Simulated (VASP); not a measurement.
GaN (wurtzite): the lattice constant c from VASP (plane waves, PAW) at several levels of theory. Static lattice.  The measured value holds thermal and zero-point effects that the static calculation lacks.

```json
[
 {"level": "LDA", "lattice constant c (Å)": "5.146", "error against measurement": "-0.8 %"},
 {"level": "PBE", "lattice constant c (Å)": "5.243", "error against measurement": "+1.1 %"},
 {"level": "PBEsol", "lattice constant c (Å)": "5.183", "error against measurement": "-0.0 %"},
 {"level": "RPBE", "lattice constant c (Å)": "5.283", "error against measurement": "+1.9 %"},
 {"level": "AM05", "lattice constant c (Å)": "5.178", "error against measurement": "-0.1 %"},
 {"level": "PBE-D3(BJ)", "lattice constant c (Å)": "5.209", "error against measurement": "+0.5 %"},
 {"level": "PBE-D4", "lattice constant c (Å)": "5.190", "error against measurement": "+0.1 %"},
 {"level": "optB88-vdW", "lattice constant c (Å)": "5.237", "error against measurement": "+1.0 %"},
 {"level": "rev-vdW-DF2", "lattice constant c (Å)": "5.220", "error against measurement": "+0.7 %"},
 {"level": "revTPSS", "lattice constant c (Å)": "5.208", "error against measurement": "+0.5 %"},
 {"level": "SCAN", "lattice constant c (Å)": "5.191", "error against measurement": "+0.1 %"},
 {"level": "r2SCAN", "lattice constant c (Å)": "5.193", "error against measurement": "+0.2 %"},
 {"level": "r2SCAN+rVV10", "lattice constant c (Å)": "5.181", "error against measurement": "-0.1 %"}
]
```

Measured: 5.185 Å (as given by M J Lucero et al., Journal of Physics Condensed Matter (2012), arXiv:1111.4515).

The cell of the LDA run:

```cif
data_Ga2N2
_chemical_formula_sum 'Ga2 N2'
_space_group_name_H-M_alt 'P63mc'
_space_group_IT_number 186
_space_group_name_Hall 'P 6c -2c'
_cell_length_a 3.15886
_cell_length_b 3.15886
_cell_length_c 5.14582
_cell_angle_alpha 90.000
_cell_angle_beta 90.000
_cell_angle_gamma 120.000
loop_
_atom_site_label
_atom_site_type_symbol
_atom_site_symmetry_multiplicity
_atom_site_Wyckoff_symbol
_atom_site_fract_x
_atom_site_fract_y
_atom_site_fract_z
_atom_site_occupancy
Ga1 Ga 2 b 0.33333 0.66667 0.00020 1
N1 N 2 b 0.33333 0.66667 0.37680 1
```

Only levels that ran to the end are used. Left out are those held back, those with too coarse a band path, GW runs whose mesh misses a band edge, hybrids' fits of cells that aren't cubic and levels without matching references; a question may draw on a part of the rest.

The compound is GaN in the wurtzite structure.
